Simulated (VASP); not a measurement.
# RbCaH3 (Pm-3m) in VASP: relaxation of cell and atoms with r2SCAN

Aim: the relaxation of cell and atoms of RbCaH3 with r2SCAN.

Everything below comes from runs of VASP 6.6.1. Logs are shortened: lines on timing, memory, paths and dates and some standing lists are left out, and cuts for length are marked.

## Step 1: The cell of the first run

The structure is cubic, space group Pm-3m (No. 221). Conventional cell: a = 4.547 Å, b = 4.547 Å, c = 4.547 Å, α = 90.00°, β = 90.00°, γ = 90.00°. Rb (site symmetry m-3m) has 12 H at 3.22 Å and 8 Ca at 3.94 Å within 4.2 Å. Ca (site symmetry m-3m) has 6 H at 2.27 Å within 3.0 Å. H (site symmetry 4/mmm) has 2 Ca at 2.27 Å within 3.0 Å.

## Step 2: Relaxation of cell and atoms, r2SCAN

File POSCAR:

```
RbCaH3
1.0
    4.5470000000      0.0000000000      0.0000000000
    0.0000000000      4.5470000000      0.0000000000
    0.0000000000      0.0000000000      4.5470000000
Rb Ca H
1 1 3
Direct
    0.0000000000      0.0000000000      0.0000000000
    0.5000000000      0.5000000000      0.5000000000
    0.0000000000      0.5000000000      0.5000000000
    0.5000000000      0.0000000000      0.5000000000
    0.5000000000      0.5000000000      0.0000000000
```

File INCAR.step1:

```
ALGO = Normal ; EDIFF = 1E-4
ENCUT = 600 ; GGA = PE
ISMEAR = 0 ; LASPH = True
LCHARG = False ; LREAL = False
LWAVE = True ; NELM = 60
PREC = Accurate ; SIGMA = 0.02
```

File INCAR.step2:

```
ALGO = Normal ; EDIFF = 1E-7
EDIFFG = -0.005 ; ENCUT = 600
IBRION = 2 ; ISIF = 3
ISMEAR = 0 ; ISTART = 1
LASPH = True ; LCHARG = False
LMIXTAU = True ; LREAL = False
LWAVE = False ; METAGGA = R2SCAN
NELM = 60 ; NSW = 100
PREC = Accurate ; SIGMA = 0.02
```

File KPOINTS:

```
k-points
0
Gamma
  6 6 6
```

Potentials or basis: VASP PAW PBE potentials, release 64 (Rb_sv, Ca_sv, H).

The run is started by

```
$ cat potpaw_PBE.64/Rb_sv/POTCAR potpaw_PBE.64/Ca_sv/POTCAR potpaw_PBE.64/H/POTCAR > POTCAR
$ cp INCAR.step1 INCAR
$ mpirun -np 1 vasp_std > vasp.out
$ cp INCAR.step2 INCAR
$ mpirun -np 1 vasp_std > vasp.out
```

OUTCAR:

```text
EDIFF = 1E-7
   EDIFFG = -0.005
   ENCUT = 600
   IBRION = 2
   ISIF = 3
   ISMEAR = 0
   ISTART = 1
   LASPH = True
   LREAL = False
   METAGGA = R2SCAN
   NELM = 60
   NSW = 100
   PREC = Accurate

 ion  position               nearest neighbor table
   1  0.000  0.000  0.000-   3 3.22   4 3.22   5 3.22   3 3.22   4 3.22   3 3.22   5 3.22   3 3.22
                             4 3.22   5 3.22   4 3.22   5 3.22   2 3.94   2 3.94   2 3.94   2 3.94
   2  0.500  0.500  0.500-   1 3.94   1 3.94   1 3.94   1 3.94   1 3.94   1 3.94   1 3.94   1 3.94

   3  0.000  0.500  0.500-   1 3.22   1 3.22   1 3.22   1 3.22
   4  0.500  0.000  0.500-   1 3.22   1 3.22   1 3.22   1 3.22
   5  0.500  0.500  0.000-   1 3.22   1 3.22   1 3.22   1 3.22

  LATTYP: Found a simple cubic cell.
 ALAT       =     4.5470000000

  Lattice vectors:

 A1 = (   4.5470000000,   0.0000000000,   0.0000000000)
 A2 = (   0.0000000000,   4.5470000000,   0.0000000000)
 A3 = (   0.0000000000,   0.0000000000,   4.5470000000)

Analysis of symmetry for initial positions (statically):
=====================================================================
 Subroutine PRICEL returns:
 Original cell was already a primitive cell.

 Routine SETGRP: Setting up the symmetry group for a
 simple cubic supercell.

 Subroutine GETGRP returns: Found 48 space group operations
 (whereof 48 operations were pure point group operations)
 out of a pool of 48 trial point group operations.

The static configuration has the point symmetry O_h .

Analysis of symmetry for dynamics (positions and initial velocities):
=====================================================================
 Subroutine PRICEL returns:
 Original cell was already a primitive cell.

 Routine SETGRP: Setting up the symmetry group for a
 simple cubic supercell.

 Subroutine GETGRP returns: Found 48 space group operations
 (whereof 48 operations were pure point group operations)
 out of a pool of 48 trial point group operations.

The dynamic configuration has the point symmetry O_h .

 Subroutine INISYM returns: Found 48 space group operations
 (whereof 48 operations are pure point group operations),
 and found     1 'primitive' translations

----------------------------------------------------------------------------------------

                                     Primitive cell

  volume of cell :      94.0102

  direct lattice vectors                    reciprocal lattice vectors
     4.547000000  0.000000000  0.000000000     0.219925225  0.000000000  0.000000000
     0.000000000  4.547000000  0.000000000     0.000000000  0.219925225  0.000000000
[... 85 lines left out ...]
   NELM   =     60;   NELMIN=  2; NELMDL=  0     # of ELM steps
   EDIFF  = 0.1E-06   stopping-criterion for ELM
   LREAL  =      F    real-space projection
   EDIFFG = -.5E-02   stopping-criterion for IOM
   NSW    =    100    number of steps for IOM
   IBRION =      2    ionic relax: 0-MD 1-quasi-New 2-CG
   NFREE  =      1    steps in history (QN), initial steepest desc. (CG)
   ISIF   =      3    stress and relaxation
   ISYM   =      2    0-nonsym 1-usesym 2-fastsym
   POTIM  = 0.5000    time-step for ionic-motion
   TEBEG  =    0.0;   TEEND  =   0.0 temperature during run
   PSTRESS=    0.0 pullay stress
   NELECT =      22.0000    total number of electrons
   NUPDOWN=      -1.0000    fix difference up-down
   EMIN   =  10.00;   EMAX   =-10.00  energy-range for DOS
   EFERMI =   0.00;   METHOD = LEGACY
   ISMEAR =     0;   SIGMA  =   0.02  broadening in eV -4-tet -1-fermi 0-gaus
   EFERMI_NEDOS =   21; number of points for ismear=-14 and -15
   IALGO  =     38    algorithm
   IMIX   =      4    mixing-type and parameters
     AMIX     =   0.40;   BMIX     =  1.00
     AMIX_MAG =   1.60;   BMIX_MAG =  1.00
  volume/ion in A,a.u.               =      18.80       126.88
  Fermi-wavevector in a.u.,A,eV,Ry     =   1.008844  1.906439 13.847556  1.017767
  Thomas-Fermi vector in A             =   2.141736
   LORBIT       =      0    0 simple, 1 ext, 2 COOP (PROOUT), +10 PAW based schemes
   METAGGA = R2SCAN    functional components
   LHFCALC =     F    Hartree Fock is set to
   AEXX    =    0.0000 exact exchange contribution
   IVDW    =     0    specifies the selected vdW correction
   LEPSILON=     F    determine dielectric tensor
   LRPA    =     F    only Hartree local field effects (RPA)
 conjugate gradient relaxation of ions
 non-spin polarized calculation
 Gauss-broadening in eV      SIGMA  =   0.02
  energy-cutoff  :      600.00
  volume of cell :       94.01
 maximum number of plane-waves:      3178
   NGX = 19   NGY = 19   NGZ = 19

--------------------------------------- Ionic step        1  -------------------------------------------

 number of electron      22.0000000 magnetization

 Free energy of the ion-electron system (eV)
  ---------------------------------------------------
  ext. energy  EPLUGINS =         0.00000000
  ---------------------------------------------------
  free energy    TOTEN  =       -33.78952746 eV

  energy without entropy =      -33.78952746  energy(sigma->0) =      -33.78952746

------------------------ aborting loop because EDIFF is reached ----------------------------------------

  FORCE on cell =-STRESS in cart. coord.  units (eV):
  Direction    XX          YY          ZZ          XY          YZ          ZX
  --------------------------------------------------------------------------------------
  -------------------------------------------------------------------------------------
  Total       -0.2426046     -0.2426046     -0.2426046      0.0000000      0.0000000      0.0000000
  in kB       -4.1346111     -4.1346111     -4.1346111      0.0000000      0.0000000      0.0000000
  external PRESSURE =      -4.1346111 kB  Pullay stress =       0.0000000 kB
[... 65 lines left out ...]
--------------------------------------- Ionic step        3  -------------------------------------------

 number of electron      22.0000000 magnetization

 Free energy of the ion-electron system (eV)
  ---------------------------------------------------
  ext. energy  EPLUGINS =         0.00000000
  ---------------------------------------------------
  free energy    TOTEN  =       -33.79155193 eV

  energy without entropy =      -33.79155193  energy(sigma->0) =      -33.79155193

 E-fermi :  -1.3009     XC(G=0):  -8.1590

 val. band max:       -1.5216983563   @ k =   0.5000   0.5000   0.0000
 cond. band min:       2.2477483145   @ k =   0.5000   0.5000   0.0000
 fundamental gap:      3.7694466708
 Fermi energy:        -1.3009369506

 k-point     1 :       0.0000    0.0000    0.0000
  band No.  band energies     occupation
      1     -41.4214      2.00000
      2     -27.6240      2.00000
      3     -21.5575      2.00000
      4     -21.5575      2.00000
      5     -21.5575      2.00000
      6     -11.1352      2.00000
      7     -11.1352      2.00000
      8     -11.1352      2.00000
      9      -4.2159      2.00000
     10      -1.8873      2.00000
     11      -1.8873      2.00000
     12       5.3787      0.00000
     13       5.3787      0.00000
     14       5.3787      0.00000
[... 373 lines left out ...]
  FREE ENERGIE OF THE ION-ELECTRON SYSTEM (eV)
  ---------------------------------------------------
  free  energy   TOTEN  =       -33.7915519304 eV

  energy  without entropy=      -33.7915519304  energy(sigma->0) =      -33.79155193

 reached required accuracy - stopping structural energy minimisation
```

OSZICAR.step1:

```text
N       E                     dE             d eps       ncg     rms          rms(c)
DAV:   1     0.165835368577E+03    0.16584E+03   -0.11302E+04   600   0.146E+03
DAV:   2    -0.601461188514E+01   -0.17185E+03   -0.16801E+03   754   0.323E+02
DAV:   3    -0.161638172739E+02   -0.10149E+02   -0.10140E+02  1103   0.723E+01
DAV:   4    -0.164653728835E+02   -0.30156E+00   -0.30149E+00   881   0.996E+00
DAV:   5    -0.164743972579E+02   -0.90244E-02   -0.90243E-02   959   0.117E+00    0.685E+00
DAV:   6    -0.152865757337E+02    0.11878E+01   -0.13281E+00   635   0.477E+00    0.360E+00
DAV:   7    -0.149210217618E+02    0.36555E+00   -0.15944E+00   677   0.501E+00    0.112E+00
DAV:   8    -0.149348732521E+02   -0.13851E-01   -0.12175E-01   831   0.206E+00    0.262E-01
DAV:   9    -0.149329256624E+02    0.19476E-02   -0.98803E-03   754   0.535E-01    0.742E-02
DAV:  10    -0.149330019619E+02   -0.76300E-04   -0.10632E-03   988   0.252E-01    0.292E-02
DAV:  11    -0.149330176055E+02   -0.15644E-04   -0.38668E-05   601   0.439E-02
   1 F= -.14933018E+02 E0= -.14933018E+02  d E =-.195984E-14
```

Wall time 3.6 min (1 thread of Intel Xeon Platinum 8488C (Sapphire Rapids), shared host); peak memory 0.25 GiB.

Results:

```
Free energy                           : -33.7916 eV
Relaxed volume                        : 18.51 Å³/atom
Relaxed cell                          : a = 4.524 Å, b = 4.524 Å, c = 4.524 Å, α = 90.00°, β = 90.00°, γ = 90.00°
Space group after relaxing (to 0.1 Å) : Pm-3m (No. 221)
Energy gained by relaxing             : 0.4 meV/atom
Ionic steps                           : 3
Pressure after relaxing               : 0.0 GPa
Band gap on the k mesh                : 3.77 eV
```

The path:
```tsv
step	energy change (eV)	largest force (eV/Å)	pressure (GPa)	volume (Å³)
1	0.0000	0.0000	-0.41	94.01
2	-0.0014	0.0000	-0.24	93.35
3	-0.0020	0.0000	-0.03	92.57
```

Final structure:
```
Rb Ca H
1.0
     4.52361    0.00000    0.00000
     0.00000    4.52361    0.00000
     0.00000    0.00000    4.52361
Rb Ca H
1 1 3
Cartesian
  0.0000 0.0000 0.0000
  2.2618 2.2618 2.2618
  0.0000 2.2618 2.2618
  2.2618 0.0000 2.2618
  2.2618 2.2618 0.0000
```

Caveat: the PAW data sets were made with another functional, which shifts forces and pressure a little. A k mesh can miss the band edges.
